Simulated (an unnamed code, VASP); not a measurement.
# CuSe2 (Pnnm): VASP beside the unnamed code

Aim: how closely do two programs agree when they are given the same cell, functional and k mesh? The two relaxations start from unlike cells of this crystal (the structure described is the unnamed code's start), so only their ends are compared.

Main program and level: unnamed code; plane waves, with VASP 6.6.1 beside it; LDA.

**1. The structure**

It takes space group Pnnm (No. 58, orthorhombic). Conventional cell: a = 5.026 Å, b = 6.164 Å, c = 3.781 Å, α = 90.00°, β = 90.00°, γ = 90.00°. Nearest to Cu lie 6 Se at 2.56 Å. Se has 1 Se at 2.34 Å and 3 Cu at 2.56 Å nearest. Farther neighbours and most contacts between anions are not listed.

Coordinates:

```cif
data_structure
_symmetry_space_group_name_H-M 'P 1'
_symmetry_Int_Tables_number 1
_cell_length_a 5.0263
_cell_length_b 6.1643
_cell_length_c 3.7808
_cell_angle_alpha 90.000
_cell_angle_beta 90.000
_cell_angle_gamma 90.000
_cell_volume 117.14
loop_
_atom_site_label
_atom_site_type_symbol
_atom_site_fract_x
_atom_site_fract_y
_atom_site_fract_z
_atom_site_occupancy
Cu1 Cu 0.00000 0.00000 0.00000 1
Cu2 Cu 0.50000 0.50000 0.50000 1
Se3 Se 0.18550 0.38600 0.00000 1
Se4 Se 0.81450 0.61400 0.00000 1
Se5 Se 0.68550 0.11400 0.50000 1
Se6 Se 0.31450 0.88600 0.50000 1
```

**2. VASP: relaxation of cell and atoms, LDA**

The relaxed volume is the usual yardstick between codes: in a stiff, nearly cubic crystal its relative difference is about their pressure difference at one cell divided by the bulk modulus.

Lines of VASP's logs that name or quote its potential files are left out.

The input, INCAR:

```
SYSTEM = CuSe2
PREC = Accurate
ENCUT = 600
EDIFF = 1E-07
NELM = 120
ISMEAR = -1
SIGMA = 0.05
LREAL = .FALSE.
ALGO = Normal
GGA = CA
NBANDS = 29
LASPH = .TRUE.
LORBIT = 11
LWAVE = .FALSE.
LCHARG = .FALSE.
ISIF = 3
IBRION = 2
NSW = 80
EDIFFG = -0.005
GGA_COMPAT = .FALSE.
NELMIN = 4
KPAR = 2
```

The input, POSCAR:

```
CuSe2
1.0
    4.9396476885      0.0000000000      0.0000000000
    0.0000000000      6.0418692421      0.0000000000
    0.0000000000      0.0000000000      3.6801562097
Cu Se
2 4
Direct
    0.0000000000      0.0000000000      0.0000000000
    0.5000000000      0.5000000000      0.5000000000
    0.1896636676      0.3818668434      0.0000000000
    0.8103363324      0.6181329944      0.0000000000
    0.6896636676      0.1181329944      0.5000000000
    0.3103363324      0.8818668434      0.5000000000
```

The input, KPOINTS:

```
Automatic mesh
0
Gamma
8 6 10
0 0 0
```

The projector-augmented-wave data sets are Cu and Se (LDA family, release 64).

Run with:

```
$ mpirun -np 2 vasp_std
```

Numbers of over 12 decimals in the logs are rounded to 6 here.

The program printed:

```text
[banner, memory and clock lines left out]
running    2 mpi-ranks, on    1 nodes
 distrk:  each k-point on    1 cores,    2 groups
 distr:  one band on    1 cores,    1 groups

 POSCAR found type information on POSCAR CuSe
 POSCAR found :  2 types and       6 ions
 LDA part: xc-table for (Slater(with rela. corr.)+CA(PZ))
 , standard interpolation
 POSCAR, INCAR and KPOINTS ok, starting setup
 FFT: planning ... GRIDC
 FFT: planning ... GRID_SOFT
 FFT: planning ... GRID
 WAVECAR not read
 entering main loop
       N       E                     dE             d eps       ncg     rms          rms(c)
DAV:   1     0.411752922271E+03    0.41175E+03   -0.21669E+04  6960   0.203E+03
DAV:   2     0.288014729167E+02   -0.38295E+03   -0.36963E+03  7055   0.413E+02
DAV:   3    -0.261257685948E+02   -0.54927E+02   -0.52272E+02  9721   0.168E+02
DAV:   4    -0.292313700005E+02   -0.31056E+01   -0.30605E+01  9846   0.377E+01
DAV:   5    -0.292962559833E+02   -0.64886E-01   -0.64805E-01  9112   0.530E+00    0.169E+01
DAV:   6    -0.309831339711E+02   -0.16869E+01   -0.50132E+01  8667   0.187E+02    0.133E+01
DAV:   7    -0.267858372875E+02    0.41973E+01   -0.14440E+01  8880   0.110E+02    0.438E+00
DAV:   8    -0.269346443303E+02   -0.14881E+00   -0.38430E+00 10951   0.473E+01    0.374E+00
DAV:   9    -0.267619247998E+02    0.17272E+00   -0.11753E+00 10017   0.286E+01    0.518E-01
DAV:  10    -0.267682414239E+02   -0.63166E-02   -0.76144E-02 10995   0.488E+00    0.363E-01
DAV:  11    -0.267659527888E+02    0.22886E-02   -0.10540E-02 11064   0.305E+00    0.111E-01
DAV:  12    -0.267660331741E+02   -0.80385E-04   -0.25228E-03 10952   0.619E-01    0.222E-02
DAV:  13    -0.267660304819E+02    0.26923E-05   -0.54703E-05 10450   0.637E-02    0.208E-02
DAV:  14    -0.267660266427E+02    0.38392E-05   -0.26032E-05  9772   0.162E-01    0.421E-03
DAV:  15    -0.267660268405E+02   -0.19773E-06   -0.50256E-06 10975   0.272E-02    0.384E-03
DAV:  16    -0.267660268047E+02    0.35704E-07   -0.70053E-08  4855   0.193E-03
   1 F= -.26766027E+02 E0= -.26755541E+02  d E =-.267660E+02
 curvature:   0.00 expect dE= 0.000E+00 dE for cont linesearch  0.000E+00
 trial: gam= 0.00000 g(F)=  0.183E-05 g(S)=  0.200E-04 ort = 0.000E+00 (trialstep = 0.100E+01)
 search vector abs. value=  0.219E-04
 bond charge predicted
       N       E                     dE             d eps       ncg     rms          rms(c)
DAV:   1    -0.267662215457E+02   -0.19471E-03   -0.37603E-03  8963   0.120E+00    0.117E-01
DAV:   2    -0.267661781131E+02    0.43433E-04   -0.21831E-03  8127   0.150E+00    0.759E-02
DAV:   3    -0.267660281132E+02    0.15000E-03   -0.62081E-04  8192   0.883E-01    0.254E-02
DAV:   4    -0.267660189314E+02    0.91817E-05   -0.63708E-05  9579   0.600E-02    0.976E-03
DAV:   5    -0.267660172786E+02    0.16528E-05   -0.60175E-06 10679   0.678E-02    0.383E-03
DAV:   6    -0.267660172800E+02   -0.14138E-08   -0.25996E-06 10799   0.101E-02    0.194E-03
DAV:   7    -0.267660171992E+02    0.80859E-07   -0.14944E-07  4285   0.303E-03
   2 F= -.26766017E+02 E0= -.26755551E+02  d E =0.960556E-05
 trial-energy change:    0.000010  1 .order    0.000004   -0.000022    0.000030
 step:   0.2917(harm=  0.4184)  dis= 0.00004  next Energy=   -26.766030 (dE=-0.306E-05)
 bond charge predicted
       N       E                     dE             d eps       ncg     rms          rms(c)
DAV:   1    -0.267661287269E+02   -0.11145E-03   -0.18923E-03  8914   0.854E-01    0.829E-02
DAV:   2    -0.267661068053E+02    0.21922E-04   -0.10947E-03  8071   0.106E+00    0.538E-02
DAV:   3    -0.267660317865E+02    0.75019E-04   -0.31127E-04  8163   0.624E-01    0.181E-02
DAV:   4    -0.267660270956E+02    0.46909E-05   -0.31289E-05  9797   0.443E-02    0.679E-03
DAV:   5    -0.267660263031E+02    0.79252E-06   -0.27363E-06 10627   0.452E-02    0.269E-03
DAV:   6    -0.267660262900E+02    0.13109E-07   -0.12027E-06 10526   0.699E-03    0.128E-03
DAV:   7    -0.267660262588E+02    0.31189E-07   -0.62999E-08  3900   0.203E-03
   3 F= -.26766026E+02 E0= -.26755546E+02  d E =0.545954E-06
 curvature:  -0.20 expect dE=-0.166E-05 dE for cont linesearch -0.660E-07
 trial: gam= 0.25799 g(F)=  0.183E-05 g(S)=  0.650E-05 ort = 0.269E-05 (trialstep = 0.858E+00)
 search vector abs. value=  0.112E-04
 reached required accuracy - stopping structural energy minimisation
```

From OUTCAR (step 2):

```text
ion  position               nearest neighbor table
   1  0.000  0.000  0.000-   3 2.49   4 2.49   5 2.50   5 2.50   6 2.50   6 2.50
   2  0.500  0.500  0.500-   6 2.49   5 2.49   4 2.50   4 2.50   3 2.50   3 2.50
   3  0.190  0.382  0.000-   4 2.36   1 2.49   2 2.50   2 2.50
   4  0.810  0.618  0.000-   3 2.36   1 2.49   2 2.50   2 2.50
   5  0.690  0.118  0.500-   6 2.36   2 2.49   1 2.50   1 2.50
   6  0.310  0.882  0.500-   5 2.36   2 2.49   1 2.50   1 2.50

  LATTYP: Found a simple orthorhombic cell.
 ALAT       =     3.6801562097
 B/A-ratio  =     1.3422385918
 C/A-ratio  =     1.6417426049

 Subroutine GETGRP returns: Found  8 space group operations
 (whereof  4 operations were pure point group operations)

The static configuration has the point symmetry C_2h.
 The point group associated with its full space group is D_2h.

 Found    120 irreducible k-points:

   k-points           NKPTS =    120   k-points in BZ     NKDIM =    120   number of bands    NBANDS=     29

   dimension x,y,z NGX =    40 NGY =   48 NGZ =   30
   dimension x,y,z NGXF=    80 NGYF=   96 NGZF=   60

   ENCUT  =  600.0 eV  44.10 Ry    6.64 a.u.   9.87 12.07  7.35*2*pi/ulx,y,z

   NELECT =      46.0000    total number of electrons

 k-points in reciprocal lattice and weights: Automatic mesh
   0.00000000  0.00000000  0.00000000       0.002
   0.12500000  0.00000000  0.00000000       0.004
   0.25000000  0.00000000  0.00000000       0.004
   0.37500000  0.00000000  0.00000000       0.004
   0.50000000  0.00000000  0.00000000       0.002
   0.00000000  0.16666667  0.00000000       0.004
   0.12500000  0.16666667  0.00000000       0.008
   0.25000000  0.16666667  0.00000000       0.008
   0.37500000  0.16666667  0.00000000       0.008
[...]
0.37500000  0.50000000  0.50000000       0.004
   0.50000000  0.50000000  0.50000000       0.002

 average (electrostatic) potential at core
       1 -66.5106       2 -66.5106       3 -59.4589       4 -59.4589       5 -59.4589
       6 -59.4589

 E-fermi :   5.7316

 k-point     1 :       0.0000    0.0000    0.0000
  band No.  band energies     occupation
    ...
     17       2.7273      2.00000
     18       2.7328      2.00000
     19       2.8632      2.00000
     20       3.9127      2.00000
     21       4.1870      2.00000
     22       6.5701      0.00000
     23       6.6157      0.00000
     24       6.9251      0.00000
     25       7.3473      0.00000
     26       8.4430      0.00000
    ...

 k-point     2 :       0.1250    0.0000    0.0000
  band No.  band energies     occupation
    ...
     17       2.7334      2.00000
     18       2.7520      2.00000
     19       2.9135      2.00000
     20       4.0958      2.00000
     21       4.3147      2.00000
     22       6.5079      0.00000
     23       6.6264      0.00000
     24       6.6331      0.00000
     25       7.3456      0.00000
     26       7.8541      0.00000
    ...

 k-point     3 :       0.2500    0.0000    0.0000
  band No.  band energies     occupation
    ...
     17       2.8853      2.00000
     18       2.9789      2.00000
     19       3.0861      2.00000
     20       4.6143      2.00000
     21       4.6489      2.00000
     22       5.9498      0.02515
     23       6.3170      0.00002
     24       6.5953      0.00000
     25       6.9734      0.00000
     26       7.2912      0.00000
    ...

  Total        0.0278197      0.0005438     -0.0058924     -0.0000000      0.0000000      0.0000000
  in kB        0.4058859      0.0079341     -0.0859697     -0.0000000      0.0000000      0.0000000
  external PRESSURE =       0.1092835 kB  Pullay stress =       0.0000000 kB

  energy-cutoff  :      600.00
  volume of cell :      109.81
      direct lattice vectors                 reciprocal lattice vectors
     4.939607968  0.000000000  0.000000000     0.202445216  0.000000000  0.000000000
    -0.000000000  6.041407587  0.000000000     0.000000000  0.165524339  0.000000000
     0.000000000  0.000000000  3.679831164     0.000000000  0.000000000  0.271751598

 POSITION                                       TOTAL-FORCE (eV/Angst)
 -----------------------------------------------------------------------------------
      0.00000      0.00000      0.00000        -0.000000      0.000000      0.000000
      2.46980      3.02070      1.83992        -0.000000      0.000000      0.000000
      0.93683      2.30699      0.00000        -0.002277     -0.002069      0.000000
      4.00278      3.73442      0.00000         0.002277      0.002069     -0.000000
      3.40663      0.71371      1.83992        -0.002277      0.002069      0.000000
      1.53298      5.32769      1.83992         0.002277     -0.002069     -0.000000
 -----------------------------------------------------------------------------------
    total drift:                               -0.000000      0.000604      0.000000

  FREE ENERGIE OF THE ION-ELECTRON SYSTEM (eV)
  ---------------------------------------------------
  free  energy   TOTEN  =       -26.7660262588 eV

  energy  without entropy=      -26.7450663813  energy(sigma->0) =      -26.75554632

 reached required accuracy - stopping structural energy minimisation

 total charge
# of ion       s       p       d       tot
------------------------------------------
    1        0.391   0.392   9.197   9.980
    2        0.391   0.392   9.197   9.980
    3        1.495   2.244   0.065   3.804
    4        1.495   2.244   0.065   3.804
    5        1.495   2.244   0.065   3.804
    6        1.495   2.244   0.065   3.804
--------------------------------------------------
tot          6.762   9.760  18.653  35.174

[... 3 further parts left out ...]
```

This run has no spin polarisation, so a moment on Cu, if there is one, isn't seen. The run keeps the 8 symmetry operations of its start, so it cannot find a distortion of lower symmetry.

(Part 1 of 2 ends here.)

[Lines on the potential files, build, host, timing and source positions are cut from VASP's logs without a mark.]

[Logs are printed without paths, hosts, clocks, repeated set-up lines and the standing remarks that a program may print on its own settings, such as how far it seeks lower states.]

[Hosts, paths, dates, database ids (printed as entryN), source tags and the programs' standing remarks are cut or masked in the printed files.]

[VASP runs that did not converge can be left out without a line of their own.]
